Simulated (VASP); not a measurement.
# TiC: the relaxed cell at several levels

Which functional gives the lattice of TiC as experiment finds it, and is a dearer one worth its cost? The levels: LDA, PBEsol, PBE, r2SCAN, PBE + D3(BJ), r2SCAN + rVV10, PBE + D4 and AM05. LASPH is on for some levels and off for others; the table marks which. The start is a cell from a database of measured crystal structures.

Calculated with VASP 6.6.1; LDA; plane waves and PAW (Ti_sv, C), in the first sound run; inputs show where later runs differ.

**What experiment says.**

For TiC, rock-salt (B1) (bulk crystal), “Tunable TiZrMoC Coatings: A Comprehensive Study of Microstructure, Mechanical Properties, and Wear Resistance” (2024, pmc:11728635) quotes earlier work: lattice constant a (cubic lattice parameter, PDF 071-0298) 4.328 Å [database card value; the paper also gives 4.317 Å from another card (PDF 089-3828)].

Report form: the programs' logs are mostly left out.

The database entry behind the starting cell differs from later determinations by our own check (0.1 to 0.3 % short, probably kX units), so it need not match the best structure at ambient conditions.

### Step 1. The structure

Before any relaxation, the start is as follows. It takes space group Fm-3m (No. 225, cubic). Conventional cell: a = 4.319 Å, b = 4.319 Å, c = 4.319 Å, α = 90.00°, β = 90.00°, γ = 90.00°. Ti has 6 C at 2.16 Å nearest. C has 6 Ti at 2.16 Å nearest. Farther neighbours are not listed.

Coordinates:

```
Ti C
1.0
     0.00000    2.15930    2.15930
     2.15930    0.00000    2.15930
     2.15930    2.15930    0.00000
Ti C
1 1
Direct
  0.00000 0.00000 0.00000
  0.50000 0.50000 0.50000
```

### Step 2. Relaxation with LDA

Properties are meant for the cell that this level of theory prefers, so cell and atoms are relaxed first (ISIF = 3) until forces and stress are small; EDIFFG sets the threshold. LDA, the lowest rung, knows the local density alone.

INCAR

```
SYSTEM = TiC
PREC = Accurate
ENCUT = 560
EDIFF = 1E-06
NELM = 100
ISMEAR = -1
SIGMA = 0.05
LREAL = .FALSE.
ALGO = Normal
GGA = CA
NBANDS = 14
LORBIT = 11
LWAVE = .FALSE.
LCHARG = .FALSE.
KPAR = 2
IBRION = 2
NSW = 60
ISIF = 3
EDIFFG = -0.01
```

POSCAR

```
TiC
1.0
    0.0000000000      2.1593000000      2.1593000000
    2.1593000000      0.0000000000      2.1593000000
    2.1593000000      2.1593000000      0.0000000000
Ti C
1 1
Direct
    0.0000000000      0.0000000000      0.0000000000
    0.5000000000      0.5000000000      0.5000000000
```

KPOINTS

```
Automatic mesh
0
Gamma
8 8 8
0 0 0
```

The projector-augmented-wave data sets are Ti_sv and C (PBE family, release 64).

The run is started by

```console
$ mpirun -np 2 vasp_std
```

Wall time 5.6 s (2 MPI ranks of Intel Xeon 6975P-C (Granite Rapids), shared host); peak memory 0.25 GiB; 10 s of CPU time.

The k-mesh is coarse for a metal. The PAW data sets were made with PBE, though LDA sets exist; this is a small mismatch. The run keeps the 48 symmetry operations of its start, so it cannot find a distortion of lower symmetry.

Step by step:

| step | energy less that of the first step (eV) | largest force (eV/Å) | pressure (GPa) | volume (Å³) |
| --- | --- | --- | --- | --- |
| 1 | 0.0000 | 0.0000 | -9.66 | 20.14 |
| 2 | 0.0245 | 0.0000 | 16.05 | 18.42 |
| 3 | -0.0227 | 0.0000 | -0.11 | 19.41 |

| conventional cell, symmetrised | before | after | change |
| --- | --- | --- | --- |
| a (Å) | 4.319 | 4.266 | -1.2 % |
| b (Å) | 4.319 | 4.266 | -1.2 % |
| c (Å) | 4.319 | 4.266 | -1.2 % |
| volume (Å³/atom) | 10.07 | 9.71 | -3.6 % |

Final coordinates:

```xyz
2
Lattice="0.0000 2.1331 2.1331 2.1331 0.0000 2.1331 2.1331 2.1331 0.0000" Properties=species:S:1:pos:R:3 pbc="T T T"
Ti    0.0000    0.0000    0.0000
C     2.1331    2.1331    2.1331
```

Numbers from this step:

```
electrons                       : 16
bands                           : 14
irreducible k-points            : 29
symmetry operations             : 48
free energy (TOTEN)             : -20.58 eV
energy at zero smearing         : -20.58 eV
Fermi energy                    : 9.600 eV
pressure                        : -0.1130 GPa
metallic                        : yes
SCF cycles over all ionic steps : 37
```

It ends with forces that vanish by symmetry and a pressure of -0.11 GPa. The volume lies -3.6 % from that of the database's start, which holds the thermal and zero-point expansion of its experiment. LDA is known to overbind. The conventional cell has a = 4.266 Å.

### Step 3. Relaxation with PBEsol

This step: PBEsol; plane waves and PAW (Ti_sv, C) (VASP 6.6.1).

PBEsol restores the gradient expansion of exchange and is tuned for the cells of solids.

INCAR, as its differences from that of step 2:

```diff
@@ -9,3 +9,3 @@
 ALGO = Normal
-GGA = CA
+GGA = PS
 NBANDS = 14
```

POSCAR is that of step 2.

KPOINTS is that of step 2.

The run is started by

```console
$ mpirun -np 2 vasp_std
```

Run time: 6.4 s. Hardware: 2 MPI ranks; peak memory 0.26 GiB.

The PAW data sets were made with PBE, which is usual practice but a small mismatch for other functionals.

Step by step:

| step | energy less that of the first step (eV) | largest force (eV/Å) | pressure (GPa) | volume (Å³) |
| --- | --- | --- | --- | --- |
| 1 | 0.0000 | 0.0000 | -4.32 | 20.14 |
| 2 | 0.0041 | 0.0000 | 6.33 | 19.35 |
| 3 | -0.0045 | 0.0000 | -0.03 | 19.80 |

| conventional cell, symmetrised | before | after | change |
| --- | --- | --- | --- |
| a (Å) | 4.319 | 4.295 | -0.6 % |
| b (Å) | 4.319 | 4.295 | -0.6 % |
| c (Å) | 4.319 | 4.295 | -0.6 % |
| volume (Å³/atom) | 10.07 | 9.90 | -1.6 % |

The relaxed structure:

```
Ti C
1.0
     0.00000    2.14736    2.14736
     2.14736    0.00000    2.14736
     2.14736    2.14736    0.00000
Ti C
1 1
Direct
  0.00000 0.00000 0.00000
  0.50000 0.50000 0.50000
```

Numbers from this step:

- free energy (TOTEN): -19.80 eV
- energy at zero smearing: -19.80 eV
- Fermi energy: 9.560 eV
- pressure: -0.03067 GPa
- SCF cycles over all ionic steps: 34

It ends at 9.902 Å³/atom, -1.6 % from the start, with -0.03 GPa left. The conventional cell has a = 4.295 Å.

### Step 4. Relaxation with PBE

This step: PBE; plane waves and PAW (Ti_sv, C) (VASP 6.6.1).

PBE, the usual starting point, adds the gradient of the density.

INCAR, as its differences from that of step 3:

```diff
@@ -9,3 +9,3 @@
 ALGO = Normal
-GGA = PS
+GGA = PE
 NBANDS = 14
```

POSCAR is that of step 3.

KPOINTS is that of step 3.

The run is started by

```console
$ mpirun -np 2 vasp_std
```

Wall time 6.6 s (2 MPI ranks); peak memory 0.27 GiB; 12 s of CPU time.

Relaxation path:

| step | energy less that of the first step (eV) | largest force (eV/Å) | pressure (GPa) | volume (Å³) |
| --- | --- | --- | --- | --- |
| 1 | 0.0000 | 0.0000 | 2.75 | 20.14 |
| 2 | 0.0013 | 0.0000 | -3.39 | 20.64 |
| 3 | -0.0019 | 0.0000 | -0.01 | 20.35 |

| conventional cell, symmetrised | before | after | change |
| --- | --- | --- | --- |
| a (Å) | 4.319 | 4.334 | +0.4 % |
| b (Å) | 4.319 | 4.334 | +0.4 % |
| c (Å) | 4.319 | 4.334 | +0.4 % |
| volume (Å³/atom) | 10.07 | 10.18 | +1.1 % |

Final coordinates:

```xyz
2
Lattice="0.0000 2.1671 2.1671 2.1671 0.0000 2.1671 2.1671 2.1671 0.0000" Properties=species:S:1:pos:R:3 pbc="T T T"
Ti    0.0000    0.0000    0.0000
C     2.1671    2.1671    2.1671
```

It ends at 10.18 Å³/atom, +1.1 % from the start, with -0.01 GPa left. The conventional cell has a = 4.334 Å.

### Step 5. Relaxation with r2SCAN

This step: r2SCAN; plane waves and PAW (Ti_sv, C) (VASP 6.6.1).

r2SCAN adds the kinetic-energy density, costs more than a GGA and is run with LASPH.

INCAR, as its differences from that of step 4:

```diff
@@ -9,3 +9,4 @@
 ALGO = Normal
-GGA = PE
+METAGGA = R2SCAN
+LASPH = .TRUE.
 NBANDS = 14
```

POSCAR is that of step 4.

KPOINTS is that of step 4.

The run is started by

```console
$ mpirun -np 2 vasp_std
```

Run time: 25 s. Hardware: 2 MPI ranks; peak memory 0.26 GiB; 49 s of CPU time.

Step by step:

| step | energy less that of the first step (eV) | largest force (eV/Å) | pressure (GPa) | volume (Å³) |
| --- | --- | --- | --- | --- |
| 1 | 0.0000 | 0.0000 | 2.70 | 20.14 |
| 2 | 0.0017 | 0.0000 | -3.62 | 20.63 |
| 3 | -0.0017 | 0.0000 | -0.01 | 20.34 |

| conventional cell, symmetrised | before | after | change |
| --- | --- | --- | --- |
| a (Å) | 4.319 | 4.333 | +0.3 % |
| b (Å) | 4.319 | 4.333 | +0.3 % |
| c (Å) | 4.319 | 4.333 | +0.3 % |
| volume (Å³/atom) | 10.07 | 10.17 | +1.0 % |

Final coordinates:

```
Ti C
1.0
     0.00000    2.16654    2.16654
     2.16654    0.00000    2.16654
     2.16654    2.16654    0.00000
Ti C
1 1
Direct
  0.00000 0.00000 0.00000
  0.50000 0.50000 0.50000
```

It ends at 10.17 Å³/atom, +1.0 % from the start, with -0.01 GPa left. The conventional cell has a = 4.333 Å.

### Step 6. Relaxation with PBE + D3(BJ)

This step: PBE with D3(BJ); plane waves and PAW (Ti_sv, C) (VASP 6.6.1).

A dispersion term adds the long-range attraction that semilocal functionals lack. D3 with Becke-Johnson damping keeps a finite attraction at short range.

INCAR, as its differences from that of step 5:

```diff
@@ -9,4 +9,4 @@
 ALGO = Normal
-METAGGA = R2SCAN
-LASPH = .TRUE.
+GGA = PE
+IVDW = 12
 NBANDS = 14
```

POSCAR is that of step 5.

KPOINTS is that of step 5.

The run is started by

```console
$ mpirun -np 2 vasp_std
```

Wall time 7 s (2 MPI ranks); peak memory 0.28 GiB; 13 s of CPU time.

Dispersion corrections of this kind ignore metallic screening and tend to overbind metals.

It ends at 9.884 Å³/atom, -1.8 % from the start, with -0.01 GPa left. The conventional cell has a = 4.292 Å. Against plain PBE, the dispersion term moves a by -1.0 %.

### Step 7. Relaxation with r2SCAN + rVV10

This step: r2SCAN with rVV10; plane waves and PAW (Ti_sv, C) (VASP 6.6.1).

LUSE_VDW switches on a nonlocal correlation term for dispersion.

INCAR, as its differences from that of step 6:

```diff
@@ -9,4 +9,8 @@
 ALGO = Normal
-GGA = PE
-IVDW = 12
+METAGGA = R2SCAN
+LUSE_VDW = .TRUE.
+IVDW_NL = 2
+BPARAM = 11.95
+CPARAM = 0.0093
+LASPH = .TRUE.
 NBANDS = 14
```

POSCAR is that of step 6.

KPOINTS is that of step 6.

The run is started by

```console
$ mpirun -np 2 vasp_std
```

The job ended after 63 s (2 MPI ranks; peak memory 0.41 GiB; 2.1 min of CPU time).

It ends at 10.12 Å³/atom, +0.5 % from the start, with 0.01 GPa left. The conventional cell has a = 4.326 Å. Against plain r2SCAN, the dispersion term moves a by -0.2 %.

### Step 8. Relaxation with PBE + D4

This step: PBE with D4; plane waves and PAW (Ti_sv, C) (VASP 6.6.1).

D4 lets the coefficients depend on atomic charges too.

INCAR, as its differences from that of step 7:

```diff
@@ -9,8 +9,4 @@
 ALGO = Normal
-METAGGA = R2SCAN
-LUSE_VDW = .TRUE.
-IVDW_NL = 2
-BPARAM = 11.95
-CPARAM = 0.0093
-LASPH = .TRUE.
+GGA = PE
+IVDW = 13
 NBANDS = 14
```

POSCAR is that of step 7.

KPOINTS is that of step 7.

The run is started by

```console
$ mpirun -np 2 vasp_std
```

Wall time 7.6 s (2 MPI ranks); peak memory 0.26 GiB.

It ends at 9.983 Å³/atom, -0.8 % from the start, with 0.01 GPa left. The conventional cell has a = 4.306 Å. Against plain PBE, the dispersion term moves a by -0.6 %.

### Step 9. Relaxation with AM05

This step: AM05; plane waves and PAW (Ti_sv, C) (VASP 6.6.1).

AM05 is built from the electron gas and the surface model, and does well on lattice constants.

INCAR, as its differences from that of step 8:

```diff
@@ -9,4 +9,3 @@
 ALGO = Normal
-GGA = PE
-IVDW = 13
+GGA = AM
 NBANDS = 14
```

POSCAR is that of step 8.

KPOINTS is that of step 8.

The run is started by

```console
$ mpirun -np 2 vasp_std
```

Wall time 7.4 s (2 MPI ranks); peak memory 0.26 GiB; 14 s of CPU time.

It ends at 9.865 Å³/atom, -2.0 % from the start, with -0.06 GPa left. The conventional cell has a = 4.289 Å.

### Step 10. The cells as a table

This step: relaxed cells at several levels; plane waves and PAW (VASP 6.6.1).

This step runs nothing: it gathers the runs above.

Lengths are those of the conventional cell; cost is the wall time of each run, as given at its step, times its ranks, without the set-up around it; LASPH differs between rows, which moves results and costs too. Results by level, by row:

| level | volume (Å³/atom) | change from the start (%) | a (Å) | cost (core minutes) | LASPH |
| --- | --- | --- | --- | --- | --- |
| LDA | 9.71 | -3.6 | 4.266 | 0.187 | off |
| PBEsol | 9.9 | -1.6 | 4.295 | 0.213 | off |
| PBE | 10.18 | 1.1 | 4.334 | 0.22 | off |
| r2SCAN | 10.17 | 1 | 4.333 | 0.833 | on |
| PBE + D3(BJ) | 9.88 | -1.8 | 4.292 | 0.233 | off |
| r2SCAN + rVV10 | 10.12 | 0.5 | 4.326 | 2.1 | on |
| PBE + D4 | 9.98 | -0.8 | 4.306 | 0.253 | off |
| AM05 | 9.87 | -2 | 4.289 | 0.247 | off |

### Step 11. Summary of results

```
volume, LDA            : 9.706 Å³/atom
volume, PBEsol         : 9.902 Å³/atom
volume, PBE            : 10.18 Å³/atom
volume, r2SCAN         : 10.17 Å³/atom
volume, PBE + D3(BJ)   : 9.884 Å³/atom
volume, r2SCAN + rVV10 : 10.12 Å³/atom
volume, PBE + D4       : 9.983 Å³/atom
volume, AM05           : 9.865 Å³/atom
```

In words: For TiC the levels give volumes between 9.706 Å³/atom (LDA) and 10.18 Å³/atom (PBE), a spread of 4.9 %, while the cost of the finished runs spans a factor of 11. Within 1 % of experiment on every length: PBEsol, PBE, r2SCAN, PBE + D3(BJ), r2SCAN + rVV10, PBE + D4 and AM05. The nearest, r2SCAN + rVV10, took 9.8 times the core time of PBEsol and lowers the largest miss from 0.77 to 0.04 %. Thermal and zero-point expansion, often some tenths of a per cent in length, bear on this order: with the measured lengths lowered by an assumed 0.4 % the nearest becomes PBE + D4. The costs hold the number of ionic steps as well as the price of the functional. The closing table has room for seven levels; AM05 stands in the table of levels alone. Adding D3(BJ) to PBE changes the volume by -2.9 % (a by -1.0 %). Adding rVV10 to r2SCAN changes the volume by -0.5 % (a by -0.2 %). Adding D4 to PBE changes the volume by -1.9 % (a by -0.6 %). Pairwise corrections of the D and TS kind ignore the screening in a metal, so they may overbind here. Within 0.02 Å all end in space group Fm-3m; the runs can't lower the symmetry of the start. The k-sampling is coarse for a metal, so the Fermi level, pressures and the shape of the cell carry errors. LASPH is on for some levels and off for others, so differences between them are not the functional's alone. Each is a single relaxation on the plane waves of the start cell, so larger changes of volume carry a basis-set error that was not tested here.

Calculation against experiment:

| quantity | measured | LDA | PBEsol | PBE | r2SCAN | PBE + D3(BJ) | r2SCAN + rVV10 | PBE + D4 |
| --- | --- | --- | --- | --- | --- | --- | --- | --- |
| lattice constant a (Å) | 4.328 | 4.266 (-1.4 %) | 4.295 (-0.8 %) | 4.334 (+0.1 %) | 4.333 (+0.1 %) | 4.292 (-0.8 %) | 4.326 (-0.0 %) | 4.306 (-0.5 %) |

Measured values from pmc:11728635 (2024).

**Verdict.** For the lattice constant a, of the levels listed nearest comes r2SCAN + rVV10 (-0.0 %, good agreement) and farthest LDA (-1.4 %, fair agreement). The grades are ours: good and fair within 0.7 and 1.5 % for the lattice constant a. Zero-point motion and thermal expansion are not in the computed lattice constants.

[Lines on the potential files, build, host, timing and source positions are cut from VASP's logs without a mark.]

[Logs are printed without paths, hosts, clocks, repeated set-up lines and the standing remarks that a program may print on its own settings, such as how far it seeks lower states.]

[Hosts, paths, dates, database ids (printed as entryN), source tags and the programs' standing remarks are cut or masked in the printed files.]

[A measured line is paired with the nearest computed mode of its activity, which favours agreement.]

[In band tables of VASP the shares of atoms and orbitals are scaled to a sum of 1 inside the atoms' spheres.]
